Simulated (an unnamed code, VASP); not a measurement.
## AlAs: VASP beside the unnamed code

Wanted: the spread between two codes on one cell, functional and k mesh. The cell is taken from a series of runs on this material, whose earlier steps may have relaxed, scaled, displaced or heated it; both programs get it as it stands.

Main program and level: unnamed code; plane waves, with VASP 6.6.1 beside it; LDA.

### Step 1. Set-up

The structure is cubic, space group F-43m (No. 216). The conventional cell has a = 5.514 Å, b = 5.514 Å, c = 5.514 Å, α = 90.00°, β = 90.00°, γ = 90.00°. Al has 4 As at 2.39 Å nearest. As has 4 Al at 2.39 Å nearest. Farther neighbours are not listed.

Coordinates:

```
Al As
1.0
     0.00000    2.75698    2.75698
     2.75698    0.00000    2.75698
     2.75698    2.75698    0.00000
Al As
1 1
Cartesian
  0.0000 0.0000 0.0000
  4.1355 4.1355 4.1355
```

### Step 2. VASP: zone-centre phonons, LDA, pair 1

Second derivatives magnify differences that forces hide, and they need a tight electronic threshold.

Lines of VASP's logs that name or quote its potential files are left out.

INCAR

```
SYSTEM = AlAs
PREC = Accurate
ENCUT = 500
EDIFF = 1E-08
NELM = 120
ISMEAR = 0
SIGMA = 0.01
LREAL = .FALSE.
ALGO = Normal
GGA = CA
NBANDS = 10
LORBIT = 11
LWAVE = .FALSE.
LCHARG = .FALSE.
ISIF = 2
IBRION = 8
LEPSILON = .TRUE.
LASPH = .TRUE.
GGA_COMPAT = .FALSE.
EFERMI = MIDGAP
KPAR = 2
```

POSCAR

```
AlAs
1.0
    0.0000000000      2.7569831089      2.7569831089
    2.7569831089      0.0000000000      2.7569831089
    2.7569831089      2.7569831089      0.0000000000
Al As
1 1
Direct
    0.0000000000      0.0000000000      0.0000000000
    0.7500000000      0.7500000000      0.7500000000
```

KPOINTS

```
Automatic mesh
0
Gamma
12 12 12
0 0 0
```

PAW data sets: Al and As (LDA family, release 64).

Run with:

```
$ mpirun -np 2 vasp_std
```

Numbers of over 12 decimals in the logs are rounded to 6 here.

Log:

```text
[banner, memory and clock lines left out]
running    2 mpi-ranks, on    1 nodes
 distrk:  each k-point on    1 cores,    2 groups
 distr:  one band on    1 cores,    1 groups

 POSCAR found type information on POSCAR AlAs
 POSCAR found :  2 types and       2 ions
 LDA part: xc-table for (Slater(with rela. corr.)+CA(PZ))
 , standard interpolation
 POSCAR, INCAR and KPOINTS ok, starting setup
 FFT: planning ... GRIDC
 FFT: planning ... GRID_SOFT
 FFT: planning ... GRID
 WAVECAR not read
 entering main loop
       N       E                     dE             d eps       ncg     rms          rms(c)
DAV:   1     0.126277809665E+02    0.12628E+02   -0.29789E+03  1448   0.583E+02
DAV:   2    -0.996499246108E+01   -0.22593E+02   -0.21428E+02  1948   0.906E+01
DAV:   3    -0.108068407412E+02   -0.84185E+00   -0.84047E+00  1790   0.182E+01
DAV:   4    -0.108126658423E+02   -0.58251E-02   -0.58247E-02  1688   0.177E+00
DAV:   5    -0.108127352015E+02   -0.69359E-04   -0.69359E-04  1718   0.190E-01    0.363E+00
DAV:   6    -0.105361482279E+02    0.27659E+00   -0.41655E-01  1568   0.257E+00    0.206E+00
DAV:   7    -0.104698033144E+02    0.66345E-01   -0.21429E-01  1730   0.193E+00    0.684E-01
DAV:   8    -0.104665335005E+02    0.32698E-02   -0.13791E-02  1558   0.602E-01    0.856E-02
DAV:   9    -0.104665038404E+02    0.29660E-04   -0.65478E-04  1610   0.146E-01    0.368E-02
DAV:  10    -0.104665103637E+02   -0.65233E-05   -0.36942E-05  1612   0.322E-02    0.129E-02
DAV:  11    -0.104665116450E+02   -0.12813E-05   -0.23516E-06  1708   0.952E-03    0.754E-03
DAV:  12    -0.104665112741E+02    0.37093E-06   -0.15422E-06  1542   0.511E-03    0.128E-03
DAV:  13    -0.104665112775E+02   -0.34171E-08   -0.40566E-08  1676   0.138E-03
   1 F= -.10466511E+02 E0= -.10466511E+02  d E =0.000000E+00
 Linear response reoptimize wavefunctions to high precision
DAV:   1    -0.104665112767E+02    0.75033E-09   -0.29513E-09  1558   0.272E-04
DAV:   2    -0.104665112768E+02   -0.13870E-10   -0.48428E-11   786   0.511E-05
 Linear response G [H, r] |phi>, progress :
  Direction:   1
       N       E                     dE             d eps       ncg     rms
RMM:   1    -0.458084190364E+02   -0.45808E+02    0.18212E+01  3668   0.444E+01
RMM:   2    -0.360575364222E+02    0.97509E+01   -0.37714E+00  2378   0.114E+01
RMM:   3    -0.360363718224E+02    0.21165E-01   -0.96253E-02  2418   0.147E+00
RMM:   4    -0.360330929442E+02    0.32789E-02   -0.61538E-03  2552   0.221E-01
RMM:   5    -0.360326355309E+02    0.45741E-03   -0.50980E-04  2545   0.363E-02
RMM:   6    -0.360325932967E+02    0.42234E-04   -0.54598E-05  2634   0.691E-03
RMM:   7    -0.360325888282E+02    0.44684E-05   -0.10502E-05  2621   0.141E-03
RMM:   8    -0.360325872685E+02    0.15598E-05    0.82780E-07  2612   0.405E-04
RMM:   9    -0.360325882988E+02   -0.10304E-05   -0.86050E-06  2061   0.203E-04
RMM:  10    -0.360325882840E+02    0.14843E-07   -0.58123E-06  1679   0.173E-04
RMM:  11    -0.360325881831E+02    0.10087E-06   -0.18124E-05  1476   0.172E-04
RMM:  12    -0.360325879742E+02    0.20897E-06   -0.27867E-05  1275   0.172E-04
RMM:  13    -0.360325883977E+02   -0.42358E-06   -0.24210E-05  1050   0.172E-04
 Linear response G [H, r] |phi>, progress :
  Direction:   2
       N       E                     dE             d eps       ncg     rms
RMM:   1    -0.468302196889E+02   -0.46830E+02   -0.25486E+01  3632   0.428E+01
RMM:   2    -0.378211006061E+02    0.90091E+01   -0.31161E+00  2367   0.107E+01
RMM:   3    -0.378114185011E+02    0.96821E-02   -0.84749E-02  2429   0.136E+00
RMM:   4    -0.378081625645E+02    0.32559E-02   -0.59887E-03  2560   0.206E-01
RMM:   5    -0.378077066159E+02    0.45595E-03   -0.49677E-04  2554   0.344E-02
RMM:   6    -0.378076645142E+02    0.42102E-04   -0.46980E-05  2632   0.657E-03
RMM:   7    -0.378076603056E+02    0.42086E-05   -0.85185E-06  2631   0.136E-03
RMM:   8    -0.378076593680E+02    0.93758E-06   -0.22994E-05  2588   0.401E-04
RMM:   9    -0.378076596487E+02   -0.28069E-06   -0.19673E-08  2028   0.212E-04
RMM:  10    -0.378076596535E+02   -0.47756E-08    0.22795E-06  1643   0.186E-04
RMM:  11    -0.378076596288E+02    0.24731E-07   -0.10883E-06  1456   0.185E-04
RMM:  12    -0.378076596465E+02   -0.17763E-07    0.83494E-06  1255   0.185E-04
RMM:  13    -0.378076596475E+02   -0.94255E-09    0.48727E-06  1013   0.184E-04
 Linear response G [H, r] |phi>, progress :
  Direction:   3
       N       E                     dE             d eps       ncg     rms
RMM:   1    -0.250750204682E+02   -0.25075E+02    0.19281E+02  3483   0.420E+01
RMM:   2    -0.228749562262E+02    0.22001E+01   -0.27609E+00  2340   0.992E+00
RMM:   3    -0.228796882155E+02   -0.47320E-02   -0.56993E-02  2378   0.134E+00
RMM:   4    -0.228799263971E+02   -0.23818E-03   -0.97500E-04  2512   0.207E-01
RMM:   5    -0.228799422516E+02   -0.15854E-04   -0.30400E-05  2531   0.341E-02
RMM:   6    -0.228799428488E+02   -0.59716E-06   -0.15664E-06  2604   0.676E-03
RMM:   7    -0.228799428896E+02   -0.40771E-07   -0.36022E-07  2581   0.141E-03
RMM:   8    -0.228799428996E+02   -0.10017E-07   -0.94986E-08  2490   0.426E-04
RMM:   9    -0.228799428668E+02    0.32795E-07   -0.91173E-08  2073   0.221E-04
RMM:  10    -0.228799428653E+02    0.14634E-08    0.13280E-06  1713   0.188E-04
RMM:  11    -0.228799428756E+02   -0.10257E-07    0.34657E-06  1461   0.187E-04
[...]
change of polarisation eV/A/(eV/A) component  3 :     0.254    -0.322     1.011
 dielectric tensor                  component  3 :     1.095    -1.392     5.365
 Linear response to external field, progress :
  Direction:   1
       N       E                     dE             d eps       ncg     rms          rms(c)
RMM:   1    -0.101501695174E+01   -0.10150E+01   -0.41907E+00 12743   0.308E+00
RMM:   2    -0.103222929983E+01   -0.17212E-01   -0.11402E-02  9129   0.553E-01    0.139E+00
RMM:   3    -0.981779820735E+00    0.50449E-01   -0.33216E-02  9149   0.807E-01    0.761E-01
RMM:   4    -0.100664262774E+01   -0.24863E-01   -0.31529E-02  9180   0.821E-01    0.140E-01
RMM:   5    -0.101752450033E+01   -0.10882E-01   -0.87598E-04  9307   0.179E-01    0.176E-02
RMM:   6    -0.101791215499E+01   -0.38765E-03   -0.21425E-05  9567   0.268E-02    0.101E-02
RMM:   7    -0.101822460187E+01   -0.31245E-03   -0.12320E-06  9486   0.725E-03    0.675E-04
RMM:   8    -0.101822302435E+01    0.15775E-05   -0.34662E-08 10018   0.820E-04    0.378E-04
RMM:   9    -0.101822404431E+01   -0.10200E-05    0.17359E-08  9574   0.271E-04    0.244E-05
RMM:  10    -0.101822461704E+01   -0.57273E-06    0.30105E-08  6857   0.426E-05    0.102E-05
RMM:  11    -0.101822445940E+01    0.15764E-06    0.53757E-09  4986   0.403E-05    0.163E-06
 change of polarisation eV/A/(eV/A) component  1 :     1.897     0.532     0.315
 dielectric tensor                  component  1 :     9.190     2.297     1.359
 Linear response to external field, progress :
  Direction:   2
       N       E                     dE             d eps       ncg     rms          rms(c)
RMM:   1    -0.101503274980E+01   -0.10150E+01   -0.41909E+00 12743   0.308E+00
RMM:   2    -0.103222939402E+01   -0.17197E-01   -0.11402E-02  9128   0.553E-01    0.139E+00
RMM:   3    -0.981780628047E+00    0.50449E-01   -0.33219E-02  9144   0.807E-01    0.761E-01
RMM:   4    -0.100664289997E+01   -0.24862E-01   -0.31534E-02  9176   0.821E-01    0.140E-01
RMM:   5    -0.101752444215E+01   -0.10882E-01   -0.87614E-04  9299   0.179E-01    0.176E-02
RMM:   6    -0.101791212980E+01   -0.38769E-03   -0.21472E-05  9566   0.268E-02    0.101E-02
RMM:   7    -0.101822456864E+01   -0.31244E-03   -0.12349E-06  9474   0.725E-03    0.675E-04
RMM:   8    -0.101822300085E+01    0.15678E-05   -0.42318E-08 10025   0.820E-04    0.378E-04
RMM:   9    -0.101822402343E+01   -0.10226E-05   -0.22271E-08  9599   0.270E-04    0.253E-05
RMM:  10    -0.101822459095E+01   -0.56753E-06   -0.65347E-08  6836   0.429E-05    0.103E-05
RMM:  11    -0.101822443203E+01    0.15892E-06   -0.14428E-07  4992   0.406E-05    0.194E-06
 change of polarisation eV/A/(eV/A) component  2 :     0.431     1.897     0.347
 dielectric tensor                  component  2 :     1.862     9.190     1.499
 Linear response to external field, progress :
  Direction:   3
       N       E                     dE             d eps       ncg     rms          rms(c)
RMM:   1    -0.101516455560E+01   -0.10152E+01   -0.41922E+00 12740   0.307E+00
RMM:   2    -0.103222986643E+01   -0.17065E-01   -0.11389E-02  9128   0.553E-01    0.139E+00
RMM:   3    -0.981781330407E+00    0.50449E-01   -0.33203E-02  9144   0.807E-01    0.761E-01
RMM:   4    -0.100664379125E+01   -0.24862E-01   -0.31524E-02  9174   0.821E-01    0.140E-01
RMM:   5    -0.101752404854E+01   -0.10880E-01   -0.87609E-04  9299   0.179E-01    0.176E-02
RMM:   6    -0.101791227437E+01   -0.38823E-03   -0.21489E-05  9572   0.268E-02    0.101E-02
RMM:   7    -0.101822461658E+01   -0.31234E-03   -0.12391E-06  9478   0.725E-03    0.674E-04
RMM:   8    -0.101822302926E+01    0.15873E-05   -0.42942E-08 10026   0.819E-04    0.378E-04
RMM:   9    -0.101822406101E+01   -0.10317E-05   -0.10427E-09  9574   0.269E-04    0.253E-05
RMM:  10    -0.101822463278E+01   -0.57177E-06    0.37947E-08  6826   0.424E-05    0.102E-05
RMM:  11    -0.101822447276E+01    0.16002E-06    0.32842E-08  5008   0.400E-05    0.194E-06
 change of polarisation eV/A/(eV/A) component  3 :     0.363     0.483     1.897
 dielectric tensor                  component  3 :     1.568     2.087     9.190
 Linear response DOF=           2
 Linear response progress:
  Degree of freedom:   1/  2
       N       E                     dE             d eps       ncg     rms          rms(c)
RMM:   1    -0.715922826132E-02   -0.71592E-02    0.97602E-05 13017   0.548E-01
RMM:   2    -0.604052897819E-02    0.11187E-02   -0.53314E-04  8693   0.131E-01    0.525E-02
RMM:   3    -0.598408771578E-02    0.56441E-04   -0.12673E-05  9276   0.256E-02    0.315E-02
RMM:   4    -0.597561366564E-02    0.84741E-05   -0.18054E-05  9031   0.222E-02    0.274E-03
RMM:   5    -0.596719460992E-02    0.84191E-05   -0.26813E-07  9510   0.338E-03    0.630E-04
RMM:   6    -0.596473152556E-02    0.24631E-05   -0.10216E-07  9516   0.820E-04    0.228E-04
RMM:   7    -0.596429532084E-02    0.43620E-06   -0.28111E-07  9574   0.232E-04    0.468E-05
RMM:   8    -0.596420046883E-02    0.94852E-07   -0.38920E-09  9697   0.466E-05    0.172E-05
RMM:   9    -0.596421165608E-02   -0.11187E-07   -0.27452E-09  9816   0.176E-05    0.229E-06
RMM:  10    -0.596420826142E-02    0.33947E-08   -0.11080E-08  9608   0.585E-06    0.586E-07
 first order change of Fermi-energy   0.94921E+00
 force on displaced ion       1 direction 1 : -10.966   0.000   0.000
 Born effective charge ion    1 direction 1 :   2.078   0.000   0.000
 Linear response progress:
  Degree of freedom:   2/  2
       N       E                     dE             d eps       ncg     rms          rms(c)
RMM:   1    -0.461114319482E-01   -0.46111E-01    0.83313E-02 12719   0.118E+00
RMM:   2    -0.462487919766E-01   -0.13736E-03   -0.10211E-03  8930   0.201E-01    0.928E-02
RMM:   4    -0.468200523649E-01   -0.41205E-03   -0.92021E-05  9021   0.416E-02    0.709E-03
RMM:   5    -0.468152218607E-01    0.48305E-05   -0.53924E-06  9419   0.850E-03    0.238E-03
RMM:   6    -0.468103616995E-01    0.48602E-05   -0.44947E-08  9706   0.116E-03    0.145E-03
RMM:   7    -0.468074743391E-01    0.28874E-05   -0.86688E-08  9657   0.352E-04    0.231E-04
RMM:   8    -0.468072300403E-01    0.24430E-06   -0.96656E-09  9905   0.784E-05    0.168E-05
RMM:   9    -0.468072320924E-01   -0.20521E-08    0.43650E-08  9950   0.244E-05    0.284E-06
 first order change of Fermi-energy  -0.94898E+00
 force on displaced ion       2 direction 1 : -10.969  -0.000  -0.000
 Born effective charge ion    2 direction 1 :  -2.083   0.000   0.000
 Born effective charges drift removed
 Linear response finished
```

OUTCAR, selected parts (step 2):

```text
ion  position               nearest neighbor table
   1  0.000  0.000  0.000-   2 2.39   2 2.39   2 2.39   2 2.39
   2  0.750  0.750  0.750-   1 2.39   1 2.39   1 2.39   1 2.39

  LATTYP: Found a face centered cubic cell.
 ALAT       =     5.5139662178

 Subroutine GETGRP returns: Found 24 space group operations
 (whereof 24 operations were pure point group operations)

The static configuration has the point symmetry T_d .

 Found     72 irreducible k-points:

   k-points           NKPTS =     72   k-points in BZ     NKDIM =     72   number of bands    NBANDS=     10

   dimension x,y,z NGX =    28 NGY =   28 NGZ =   28
   dimension x,y,z NGXF=    56 NGYF=   56 NGZF=   56

   ENCUT  =  500.0 eV  36.75 Ry    6.06 a.u.   7.11  7.11  7.11*2*pi/ulx,y,z

   NELECT =       8.0000    total number of electrons

 k-points in reciprocal lattice and weights: Automatic mesh
   0.00000000  0.00000000  0.00000000       0.001
   0.08333333  0.00000000  0.00000000       0.005
   0.16666667  0.00000000  0.00000000       0.005
   0.25000000  0.00000000  0.00000000       0.005
   0.33333333  0.00000000  0.00000000       0.005
   0.41666667  0.00000000  0.00000000       0.005
   0.50000000  0.00000000  0.00000000       0.002
   0.08333333  0.08333333  0.00000000       0.003
   0.16666667  0.08333333  0.00000000       0.014
[...]
-0.33333333  0.50000000  0.16666667       0.007
  -0.25000000  0.50000000  0.25000000       0.003

 average (electrostatic) potential at core
       1 -73.5661       2 -52.2818

  Total        1.5182531      1.5182531      1.5182531      0.0000000      0.0000000      0.0000000
  in kB       58.0393385     58.0393385     58.0393385      0.0000000      0.0000000      0.0000000
  external PRESSURE =      58.0393385 kB  Pullay stress =       0.0000000 kB

  energy-cutoff  :      500.00
  volume of cell :       41.91
      direct lattice vectors                 reciprocal lattice vectors
     0.000000000  2.756983109  2.756983109    -0.181357658  0.181357658  0.181357658
     2.756983109  0.000000000  2.756983109     0.181357658 -0.181357658  0.181357658
     2.756983109  2.756983109  0.000000000     0.181357658  0.181357658 -0.181357658

 POSITION                                       TOTAL-FORCE (eV/Angst)
 -----------------------------------------------------------------------------------
      0.00000      0.00000      0.00000        -0.000000     -0.000000     -0.000000
      4.13547      4.13547      4.13547         0.000000      0.000000      0.000000
 -----------------------------------------------------------------------------------
    total drift:                               -0.000000     -0.000000     -0.000000

 MACROSCOPIC STATIC DIELECTRIC TENSOR (including local field effects in DFT)
 ------------------------------------------------------
           9.190120    -0.000000     0.000000
          -0.000000     9.190120    -0.000000
           0.000000    -0.000000     9.190120
 ------------------------------------------------------

 PIEZOELECTRIC TENSOR (including local field effects)  for field in x, y, z        (C/m^2)
          XX          YY          ZZ          XY          YZ          ZX
  --------------------------------------------------------------------------------
  x    -0.00000    -0.00000    -0.00000    -0.00000     0.64389     0.00000
  y     0.00000     0.00000     0.00000     0.00000    -0.00000     0.64389
  z    -0.00000    -0.00000     0.00000     0.64389     0.00000    -0.00000

 BORN EFFECTIVE CHARGES (including local field effects) (in |e|, cummulative output)
 ---------------------------------------------------------------------------------
 ion    1
    1     2.08193     0.00000     0.00000
    2     0.00000     2.08193     0.00000
    3     0.00000    -0.00000     2.08193
 ion    2
    1    -2.08193    -0.00000    -0.00000
    2     0.00000    -2.08193     0.00000
    3    -0.00000     0.00000    -2.08193

 Eigenvectors and eigenvalues of the dynamical matrix
 ----------------------------------------------------

   1 f  =   11.623919 THz    73.035237 2PiTHz  387.732201 cm-1    48.072644 meV
             X         Y         Z           dx          dy          dz
      0.000000  0.000000  0.000000    -0.606292   -0.606292   -0.000000
      4.135475  4.135475  4.135475     0.363882    0.363882    0.000000

   2 f  =   11.623919 THz    73.035237 2PiTHz  387.732201 cm-1    48.072644 meV
             X         Y         Z           dx          dy          dz
      0.000000  0.000000  0.000000    -0.606292    0.606292    0.000000
      4.135475  4.135475  4.135475     0.363882   -0.363882    0.000000

   3 f  =   11.623919 THz    73.035237 2PiTHz  387.732201 cm-1    48.072644 meV
             X         Y         Z           dx          dy          dz
      0.000000  0.000000  0.000000     0.000000    0.000000    0.857426
      4.135475  4.135475  4.135475     0.000000    0.000000   -0.514607

   4 f/i=    0.000638 THz     0.004011 2PiTHz    0.021293 cm-1     0.002640 meV
             X         Y         Z           dx          dy          dz
      0.000000  0.000000  0.000000    -0.333214    0.389905   -0.041978
      4.135475  4.135475  4.135475    -0.555195    0.649651   -0.069943

   5 f/i=    0.000638 THz     0.004011 2PiTHz    0.021293 cm-1     0.002640 meV
             X         Y         Z           dx          dy          dz
      0.000000  0.000000  0.000000     0.392157    0.331172   -0.036844
      4.135475  4.135475  4.135475     0.653404    0.551792   -0.061388

   6 f/i=    0.000638 THz     0.004011 2PiTHz    0.021293 cm-1     0.002640 meV
             X         Y         Z           dx          dy          dz
      0.000000  0.000000  0.000000     0.000901    0.055846    0.511566
      4.135475  4.135475  4.135475     0.001501    0.093050    0.852361

 MACROSCOPIC STATIC DIELECTRIC TENSOR IONIC CONTRIBUTION
 ------------------------------------------------------
           1.706297     0.000000     0.000000
           0.000000     1.706297    -0.000000
           0.000000    -0.000000     1.706297
 ------------------------------------------------------

 ELASTIC MODULI CONTR FROM IONIC RELAXATION (kBar)
 Direction    XX          YY          ZZ          XY          YZ          ZX
 --------------------------------------------------------------------------------
 XX          -0.0000      0.0000      0.0000     -0.0000      0.0000      0.0000
 YY           0.0000     -0.0000      0.0000     -0.0000     -0.0000     -0.0000
 ZZ           0.0000      0.0000     -0.0000      0.0000     -0.0000      0.0000
 XY          -0.0000     -0.0000      0.0000   -395.8601     -0.0000      0.0000
 YZ           0.0000     -0.0000     -0.0000     -0.0000   -395.8601     -0.0000
 ZX           0.0000     -0.0000      0.0000      0.0000     -0.0000   -395.8601
 --------------------------------------------------------------------------------

 PIEZOELECTRIC TENSOR IONIC CONTR  for field in x, y, z        (C/m^2)
          XX          YY          ZZ          XY          YZ          ZX
  --------------------------------------------------------------------------------
  x     0.00000    -0.00000    -0.00000    -0.00000    -0.77334    -0.00000
  y     0.00000    -0.00000     0.00000     0.00000    -0.00000    -0.77334
  z    -0.00000    -0.00000     0.00000    -0.77334    -0.00000     0.00000
```

[end of part 1 of 2]

[Lines on the potential files, build, host, timing and source positions are cut from VASP's logs without a mark.]

[Logs are printed without paths, hosts, clocks, repeated set-up lines and the standing remarks that a program may print on its own settings, such as how far it seeks lower states.]

[Hosts, paths, dates, database ids (printed as entryN), source tags and the programs' standing remarks are cut or masked in the printed files.]

[VASP runs that did not converge can be left out without a line of their own.]
